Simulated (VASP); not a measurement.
# Bi2Te2Se: input slips in a phonon run and what they do, part 2 of 2

Some phonon runs on Bi2Te2Se get a fault in the input on purpose. Which of them show, and how? The starting structure is a computed structure from the Materials Project.

VASP 6.6.1.

Results so far: reference A1g (2) 150.2 cm⁻¹.

## 3. Modes with a k mesh far too coarse

Level of this step: LDA; plane waves and PAW (Bi_d, Te, Se) (VASP).

A slip made on purpose: a k mesh far too coarse. Against step 2 the input has a 1×1×1 mesh (also changed: NELM and KPAR).

Contents of INCAR:

```
SYSTEM = Bi2Te2Se
PREC = Accurate
ENCUT = 450
EDIFF = 1E-08
NELM = 60
ISMEAR = 0
SIGMA = 0.03
LREAL = .FALSE.
ALGO = Normal
GGA = CA
NBANDS = 30
LORBIT = 11
LWAVE = .FALSE.
LCHARG = .FALSE.
IBRION = 6
NFREE = 2
POTIM = 0.015
NSW = 1
ISIF = 2
```

Contents of POSCAR:

```
Bi2Te2Se
1.0
   -4.2678582106      0.0000000000      0.0000000000
    2.1339291053     -3.6960736302      0.0000000000
    2.1339291053      1.2320245434      9.7643333947
Bi Te Se
2 2 1
Direct
    0.7898669233      0.3949334617      0.1848003850
    0.2101330767      0.6050665383      0.8151996150
    0.5766715392      0.7883357695      0.3650073087
    0.4233284608      0.2116642305      0.6349926913
    0.0000000000      0.0000000000      0.0000000000
```

Contents of KPOINTS:

```
Automatic mesh
0
Gamma
1 1 1
0 0 0
```

The projector-augmented-wave data sets are Bi_d, Te and Se (LDA family, release 64).

The run is started by

```
> mpirun -np 8 vasp_std
```

The log of the run:

```text
[banner, memory and clock lines left out]
running    8 mpi-ranks, on    1 nodes
[...]
[... a notice as in an earlier step ...]

 LDA part: xc-table for (Slater(with rela. corr.)+CA(PZ))
 , standard interpolation
|                                                                             |
|           W    W    AA    RRRRR   N    N  II  N    N   GGGG   !!!           |
|           W    W   A  A   R    R  NN   N  II  NN   N  G    G  !!!           |
|           W    W  A    A  R    R  N N  N  II  N N  N  G       !!!           |
|           W WW W  AAAAAA  RRRRR   N  N N  II  N  N N  G  GGG   !            |
|           WW  WW  A    A  R   R   N   NN  II  N   NN  G    G                |
|           W    W  A    A  R    R  N    N  II  N    N   GGGG   !!!           |
|                                                                             |
|     The number of bands has been changed from the values supplied in        |
|     The orbitals not found in the WAVECAR file will be initialized with     |
[...]
DAV:   4    -0.397826071839E+01   -0.25601E+01   -0.25480E+01    72   0.318E+01
[...]
DAV:  20    -0.217024050718E+01    0.66306E-07   -0.37014E-08    64   0.101E-03    0.739E-03
DAV:  21    -0.217024044856E+01    0.58620E-07   -0.25000E-08    64   0.706E-04    0.299E-04
DAV:  22    -0.217024045462E+01   -0.60600E-08   -0.39687E-09    32   0.411E-04
   1 F= -.21702405E+01 E0= -.21534270E+01  d E =-.336269E-01
[... from here on, the cycles between the ionic steps are left out ...]
   2 F= -.21703267E+01 E0= -.21535152E+01  d E =-.336231E-01
   3 F= -.21703162E+01 E0= -.21535041E+01  d E =-.336241E-01
   4 F= -.21670185E+01 E0= -.21501921E+01  d E =-.336527E-01
   5 F= -.21742053E+01 E0= -.21574890E+01  d E =-.334327E-01
   6 F= -.21697914E+01 E0= -.21529779E+01  d E =-.336269E-01
   7 F= -.21697918E+01 E0= -.21529781E+01  d E =-.336274E-01
   8 F= -.21489817E+01 E0= -.21322029E+01  d E =-.335575E-01
   9 F= -.21915911E+01 E0= -.21747793E+01  d E =-.336236E-01
  10 F= -.21707003E+01 E0= -.21538879E+01  d E =-.336249E-01
  11 F= -.21707003E+01 E0= -.21538884E+01  d E =-.336237E-01
  12 F= -.21707338E+01 E0= -.21539371E+01  d E =-.335934E-01
  13 F= -.21707338E+01 E0= -.21539373E+01  d E =-.335930E-01
 Finite differences progress:
  Degree of freedom:   6/  6
  Displacement:        2/  2
  Total:              12/ 12
```

It took 18 s on 8 MPI ranks of AMD EPYC 7R43, shared host; peak memory 0.87 GiB; 2.3 min of CPU time.

From OUTCAR (step 3):

```text
  Total       43.2448923     43.2448923     -2.1898163      0.0000000      0.0000000      0.0000000
  in kB      449.8339258    449.8339258    -22.7784973      0.0000000      0.0000000      0.0000000
  external PRESSURE =     292.2964514 kB  Pullay stress =       0.0000000 kB

 POSITION                                       TOTAL-FORCE (eV/Angst)
 -----------------------------------------------------------------------------------
     -2.13393     -1.23202      1.80445        -0.000000      0.000000     -0.172720
      2.13393     -1.23202      7.95988        -0.000000     -0.000000      0.308863
     -0.00000     -2.46405      3.56405        -0.000000      0.000000     -1.454240
      0.00000     -0.00000      6.20028         0.000000     -0.000000      1.384410
      0.00000      0.00000     -0.01500        -0.000000      0.000000     -0.066314
 -----------------------------------------------------------------------------------
    total drift:                               -0.000004     -0.000002     -0.000312

  FREE ENERGIE OF THE ION-ELECTRON SYSTEM (eV)
  ---------------------------------------------------
  free  energy   TOTEN  =        -2.1707337717 eV

  energy  without entropy=       -2.1371407349  energy(sigma->0) =       -2.15393725

[... 1 part as in an earlier step ...]

[... 2 further parts left out ...]
[key lines of the parts left out:]
E-fermi :   6.5352
```

The last energy, forces and stress in OUTCAR belong to the last displaced cell, not to that of POSCAR.

With a k mesh far too coarse the modes are at the top Eu (2) 132.0, Eg (2) 114.6 cm⁻¹, at the bottom Eu (1) -170.1, A2u (1) -179.5 cm⁻¹, with 4 more of the listed ones between; A2u (1), real with the reference, turns imaginary. Imaginary, given as negative numbers: A2u (1), Eu (1), A1g (1) and Eg (1).

## 4. Modes with one-sided displacements

A slip made on purpose: one-sided displacements. Against step 2 the input has NFREE = 1 (also changed: NELM).

INCAR, as its differences from that of step 3:

```diff
@@ -14,4 +14,5 @@
 LCHARG = .FALSE.
+KPAR = 8
 IBRION = 6
-NFREE = 2
+NFREE = 1
 POTIM = 0.015
```

POSCAR is that of step 3.

Contents of KPOINTS:

```
Automatic mesh
0
Gamma
6 6 6
0 0 0
```

The run is started by

```
> mpirun -np 8 vasp_std
```

The log of the run:

```text
[banner, memory and clock lines left out]
running    8 mpi-ranks, on    1 nodes
[...]
[... a notice as in an earlier step ...]

 LDA part: xc-table for (Slater(with rela. corr.)+CA(PZ))
 , standard interpolation
 POSCAR, INCAR and KPOINTS ok, starting setup
[...]
entering main loop
       N       E                     dE             d eps       ncg     rms          rms(c)
[... 16 cycles as in an earlier step ...]
   1 F= -.22304827E+02 E0= -.22304822E+02  d E =-.891176E-05
[... from here on, the cycles between the ionic steps are left out ...]
   2 F= -.22304490E+02 E0= -.22304486E+02  d E =-.896884E-05
   3 F= -.22303975E+02 E0= -.22303973E+02  d E =-.434064E-05
   4 F= -.22304381E+02 E0= -.22304377E+02  d E =-.886962E-05
   5 F= -.22304126E+02 E0= -.22304121E+02  d E =-.105710E-04
   6 F= -.22304485E+02 E0= -.22304480E+02  d E =-.893025E-05
   7 F= -.22304338E+02 E0= -.22304334E+02  d E =-.833513E-05
 Finite differences progress:
  Degree of freedom:   6/  6
  Displacement:        1/  1
  Total:               6/  6
```

The job ended after 3.5 min (8 MPI ranks; peak memory 4.8 GiB; 28 min of CPU time).

OUTCAR, selected parts (step 4):

```text
  Total       -0.0038633     -0.0038633     -0.0023342      0.0000000     -0.0000000      0.0000000
  in kB       -0.0401862     -0.0401862     -0.0242804      0.0000000     -0.0000000      0.0000000
  external PRESSURE =      -0.0348842 kB  Pullay stress =       0.0000000 kB

 POSITION                                       TOTAL-FORCE (eV/Angst)
 -----------------------------------------------------------------------------------
     -2.13393     -1.23202      1.80445        -0.000000     -0.000000      0.021314
      2.13393     -1.23202      7.95988         0.000000     -0.000000      0.016535
     -0.00000     -2.46405      3.56405         0.000000     -0.000000      0.013610
      0.00000     -0.00000      6.20028        -0.000000     -0.000000      0.013637
      0.00000      0.00000      0.01500        -0.000000      0.000000     -0.065096
 -----------------------------------------------------------------------------------
    total drift:                               -0.000023      0.000002      0.000002

  FREE ENERGIE OF THE ION-ELECTRON SYSTEM (eV)
  ---------------------------------------------------
  free  energy   TOTEN  =       -22.3043384706 eV

  energy  without entropy=      -22.3043301355  energy(sigma->0) =      -22.30433430

[... 2 parts as in an earlier step ...]

[... 1 further part left out ...]
[key lines of the parts left out:]
E-fermi :   6.2084
```

With one-sided displacements the modes are at the top A1g (2) 150.2, A2u (2) 135.7 cm⁻¹, at the bottom A1g (1) 64.4, Eg (1) 40.8 cm⁻¹, with 4 more of the listed ones between; the largest shift is -0.5 cm⁻¹, in Eg (1), from the reference.

## 5. Modes with low precision and real-space projectors

A slip made on purpose: low precision and real-space projectors. Against step 2 the input has PREC = Low and LREAL = Auto (also changed: NELM).

Contents of INCAR:

```
SYSTEM = Bi2Te2Se
PREC = Low
ENCUT = 450
EDIFF = 1E-08
NELM = 60
ISMEAR = 0
SIGMA = 0.03
LREAL = Auto
ALGO = Normal
GGA = CA
NBANDS = 30
LORBIT = 11
LWAVE = .FALSE.
LCHARG = .FALSE.
KPAR = 8
IBRION = 6
NFREE = 2
POTIM = 0.015
NSW = 1
ISIF = 2
```

POSCAR is that of step 4.

KPOINTS is that of step 4.

The run is started by

```
> mpirun -np 8 vasp_std
```

The log of the run:

```text
[banner, memory and clock lines left out]
running    8 mpi-ranks, on    1 nodes
[...]
[... a notice as in an earlier step ...]

|                                                                             |
|               ----> ADVICE to this user running VASP <----                  |
|                                                                             |
|     You have a (more or less) 'small supercell' and for smaller cells       |
|     it is recommended to use the reciprocal-space projection scheme!        |
|     The real-space optimization is not efficient for small cells and it     |
|     is also less accurate ...                                               |
|     Therefore, set LREAL=.FALSE. in the INCAR file.                         |
|                                                                             |

 LDA part: xc-table for (Slater(with rela. corr.)+CA(PZ))
 , standard interpolation
 POSCAR, INCAR and KPOINTS ok, starting setup
[...]
entering main loop
[...]
DAV:   4    -0.227488567235E+02   -0.18428E+01   -0.18255E+01  2222   0.303E+01
[...]
DAV:  14    -0.224177594434E+02    0.21202E-06   -0.42338E-07  2308   0.532E-03    0.136E-03
DAV:  15    -0.224177594511E+02   -0.77043E-08   -0.16310E-07  1866   0.162E-03    0.510E-04
DAV:  16    -0.224177594482E+02    0.28595E-08   -0.97531E-09  1270   0.887E-04
   1 F= -.22417759E+02 E0= -.22417753E+02  d E =-.122228E-04
[... from here on, the cycles between the ionic steps are left out ...]
   2 F= -.22415164E+02 E0= -.22415158E+02  d E =-.123549E-04
   3 F= -.22416855E+02 E0= -.22416849E+02  d E =-.122492E-04
   4 F= -.22415790E+02 E0= -.22415787E+02  d E =-.601991E-05
   5 F= -.22413938E+02 E0= -.22413931E+02  d E =-.147365E-04
   6 F= -.22426364E+02 E0= -.22426358E+02  d E =-.122202E-04
   7 F= -.22414461E+02 E0= -.22414455E+02  d E =-.119957E-04
   8 F= -.22433221E+02 E0= -.22433214E+02  d E =-.146372E-04
   9 F= -.22393135E+02 E0= -.22393131E+02  d E =-.779238E-05
  10 F= -.22415305E+02 E0= -.22415299E+02  d E =-.122313E-04
  11 F= -.22415305E+02 E0= -.22415299E+02  d E =-.122317E-04
  12 F= -.22418335E+02 E0= -.22418329E+02  d E =-.114058E-04
  13 F= -.22418335E+02 E0= -.22418329E+02  d E =-.114059E-04
 Finite differences progress:
  Degree of freedom:   6/  6
  Displacement:        2/  2
  Total:              12/ 12
```

Run time: 3.8 min. Hardware: 8 MPI ranks; peak memory 3.7 GiB; 30 min of CPU time.

From OUTCAR (step 5):

```text
  Total        1.2328600      1.2328600      0.8019700      0.0000000     -0.0000000      0.0000000
  in kB       12.8242253     12.8242253      8.3421022      0.0000000     -0.0000000      0.0000000
  external PRESSURE =      11.3301843 kB  Pullay stress =       0.0000000 kB

 POSITION                                       TOTAL-FORCE (eV/Angst)
 -----------------------------------------------------------------------------------
     -2.13393     -1.23202      1.80445        -0.000000     -0.000000      0.032996
      2.13393     -1.23202      7.95988        -0.000000     -0.000000      0.067959
     -0.00000     -2.46405      3.56405         0.000000     -0.000000      1.908580
      0.00000     -0.00000      6.20028        -0.000000      0.000000     -1.798654
      0.00000      0.00000     -0.01500        -0.000000      0.000000     -0.210881
 -----------------------------------------------------------------------------------
    total drift:                                0.000088      0.000058     -0.347358

  FREE ENERGIE OF THE ION-ELECTRON SYSTEM (eV)
  ---------------------------------------------------
  free  energy   TOTEN  =       -22.4183348170 eV

  energy  without entropy=      -22.4183234111  energy(sigma->0) =      -22.41832911

[... 2 parts as in an earlier step ...]

[... 1 further part left out ...]
[key lines of the parts left out:]
E-fermi :   6.2062
```

Three frequencies should lie near zero, those of the translations, and here fewer than three do (the smallest in size are -72.9, -72.9 and 79.1 cm⁻¹), so no mode of this run is used. As printed, the frequencies run from -220.1 to 239.2 cm⁻¹, imaginary ones as negative numbers.

## 6. Modes with a structure that was not relaxed

A slip made on purpose: a structure that was not relaxed. Against step 2 the input has another starting structure (also changed: NELM).

INCAR, as its differences from that of step 5:

```diff
@@ -1,3 +1,3 @@
 SYSTEM = Bi2Te2Se
-PREC = Low
+PREC = Accurate
 ENCUT = 450
@@ -7,3 +7,3 @@
 SIGMA = 0.03
-LREAL = Auto
+LREAL = .FALSE.
 ALGO = Normal
```

Contents of POSCAR:

```
Bi2Te2Se
1.0
   -4.3219375234      0.0000000000      0.0000000000
    2.1609687617     -3.7429076889      0.0000000000
    2.1609687617      1.2476358963     10.5855712543
Bi Te Se
2 2 1
Direct
    0.7834424800      0.3917212400      0.1751637200
    0.2165575200      0.6082787600      0.8248362800
    0.5608097400      0.7804048700      0.3412146100
    0.4391902600      0.2195951300      0.6587853900
    0.0000000000      0.0000000000      0.0000000000
```

KPOINTS is that of step 5.

The run is started by

```
> mpirun -np 8 vasp_std
```

The log of the run:

```text
[... set-up lines as in an earlier step ...]
 entering main loop
       N       E                     dE             d eps       ncg     rms          rms(c)
DAV:   1     0.416366832311E+03    0.41637E+03   -0.20773E+04  1920   0.140E+03
DAV:   2     0.211546114101E+02   -0.39521E+03   -0.38149E+03  2112   0.367E+02
DAV:   3    -0.208706961332E+02   -0.42025E+02   -0.40751E+02  2472   0.137E+02
DAV:   4    -0.225823317749E+02   -0.17116E+01   -0.17033E+01  2200   0.299E+01
[...]
DAV:  13    -0.221534910026E+02    0.22728E-08   -0.86510E-07  2466   0.502E-03    0.266E-03
DAV:  14    -0.221534909955E+02    0.70404E-08   -0.12675E-07  2234   0.185E-03    0.104E-03
DAV:  15    -0.221534909995E+02   -0.40109E-08   -0.16605E-08  1570   0.982E-04
   1 F= -.22153491E+02 E0= -.22153491E+02  d E =-.477968E-17
[... from here on, the cycles between the ionic steps are left out ...]
   2 F= -.22153206E+02 E0= -.22153206E+02  d E =-.724183E-17
   3 F= -.22153208E+02 E0= -.22153208E+02  d E =-.636031E-17
   4 F= -.22151965E+02 E0= -.22151965E+02  d E =-.226029E-16
   5 F= -.22153277E+02 E0= -.22153277E+02  d E =-.612358E-19
   6 F= -.22153108E+02 E0= -.22153108E+02  d E =-.156340E-16
   7 F= -.22153107E+02 E0= -.22153107E+02  d E =-.139602E-16
   8 F= -.22151360E+02 E0= -.22151360E+02  d E =-.507981E-18
   9 F= -.22154338E+02 E0= -.22154338E+02  d E =-.854412E-15
  10 F= -.22153196E+02 E0= -.22153196E+02  d E =-.259435E-17
  11 F= -.22153196E+02 E0= -.22153196E+02  d E =-.259077E-17
  12 F= -.22152995E+02 E0= -.22152995E+02  d E =-.114251E-17
  13 F= -.22152995E+02 E0= -.22152995E+02  d E =-.118668E-17
 Finite differences progress:
  Degree of freedom:   6/  6
  Displacement:        2/  2
  Total:              12/ 12
```

Elapsed: 7 min, on 8 MPI ranks; peak memory 6 GiB; 56 min of CPU time.

Parts of OUTCAR (step 6):

```text
  Total       -2.6610395     -2.6610395     -2.7940211      0.0000000      0.0000000      0.0000000
  in kB      -24.8977439    -24.8977439    -26.1419733      0.0000000      0.0000000      0.0000000
  external PRESSURE =     -25.3124870 kB  Pullay stress =       0.0000000 kB

 POSITION                                       TOTAL-FORCE (eV/Angst)
 -----------------------------------------------------------------------------------
     -2.16097     -1.24764      1.85421        -0.000000     -0.000000     -0.065206
      2.16097     -1.24764      8.73136        -0.000000     -0.000000      0.020825
     -0.00000     -2.49527      3.61195        -0.000000     -0.000000     -0.108246
      0.00000     -0.00000      6.97362         0.000000     -0.000000      0.087783
      0.00000      0.00000     -0.01500         0.000000      0.000000      0.064842
 -----------------------------------------------------------------------------------
    total drift:                                0.000004      0.000002     -0.000117

  FREE ENERGIE OF THE ION-ELECTRON SYSTEM (eV)
  ---------------------------------------------------
  free  energy   TOTEN  =       -22.1529951858 eV

  energy  without entropy=      -22.1529951858  energy(sigma->0) =      -22.15299519

[... 1 part as in an earlier step ...]

[... 2 further parts left out ...]
[key lines of the parts left out:]
E-fermi :   4.8102
```

With a structure that was not relaxed the modes are at the top A1g (2) 146.1, A2u (2) 137.0 cm⁻¹, at the bottom A1g (1) 52.2, Eg (1) 33.9 cm⁻¹, with 4 more of the listed ones between; the largest shift is -12.6 cm⁻¹, in A1g (1), from the reference.

## 7. The runs compared

```
                                    run                 ended  A1g (2)  A2u (2)  A2u (1)  Eu (2)  Eg (2)  Eu (1)  A1g (1)  Eg (1)  imaginary modes, each partner counted  core minutes
                              reference             converged    150.2    135.8    128.8   118.2   113.8    81.4     64.8    41.3                                      0          42.7
                a k mesh far too coarse             converged     87.9      7.9   -179.5   132.0   114.6  -170.1    -33.2   -24.1                                      6          2.37
                one-sided displacements             converged    150.2    135.7    128.8   118.1   113.8    81.5     64.4    40.8                                      0          28.3
low precision and real-space projectors  finished, not usable        -        -        -       -       -       -        -       -                                      -          30.3
       a structure that was not relaxed             converged    146.1    137.0    128.1   112.4   104.9    71.5     52.2    33.9                                      0          55.7
```

Modes are in cm⁻¹, degenerate ones as one, matched between runs by symmetry and order. A number in brackets counts the listed modes of one symmetry from the lowest. The symmetry labels come from an automatic analysis and can be wrong where levels nearly coincide. Core minutes are wall time times ranks of the run shown, on a shared host.

## 8. Outcome

```json
{
 "A1g (2), reference": "150.2 cm⁻¹",
 "Eg (1), reference": "41.3 cm⁻¹",
 "A1g (2), a k mesh far too coarse": "87.9 cm⁻¹",
 "Eg (1), a k mesh far too coarse": "-24.1 cm⁻¹",
 "A1g (2), one-sided displacements": "150.2 cm⁻¹",
 "Eg (1), one-sided displacements": "40.8 cm⁻¹",
 "A1g (2), a structure that was not relaxed": "146.1 cm⁻¹",
 "Eg (1), a structure that was not relaxed": "33.9 cm⁻¹",
 "run with low precision and real-space projectors": "finished, not usable"
}
```

Finished, but so rough that the translations don't all come out near zero: low precision and real-space projectors. Finished, but with signs in the output that stand out against the reference: a k mesh far too coarse, with A2u (1) turned imaginary, like 3 more of the compared levels (signs: a pressure of 29.2 GPa on the undisplaced cell, forces of up to 1.42 eV/Å on the undisplaced atoms and imaginary modes); a structure that was not relaxed, with modes off by up to -13 cm⁻¹, in A1g (1) (signs: a pressure of -2.5 GPa on the undisplaced cell and forces of up to 0.10 eV/Å on the undisplaced atoms). Little came of one-sided displacements in this material. The frequencies are harmonic, and the splitting of polar modes by their long-range field is left out. Further runs on this material are not shown.

[Lines on the potential files, build, host, timing and source positions are cut from VASP's logs without a mark.]

[Logs are printed without paths, hosts, clocks, repeated set-up lines and the standing remarks that a program may print on its own settings, such as how far it seeks lower states.]

[Hosts, paths, dates, database ids (printed as entryN), source tags and the programs' standing remarks are cut or masked in the printed files.]
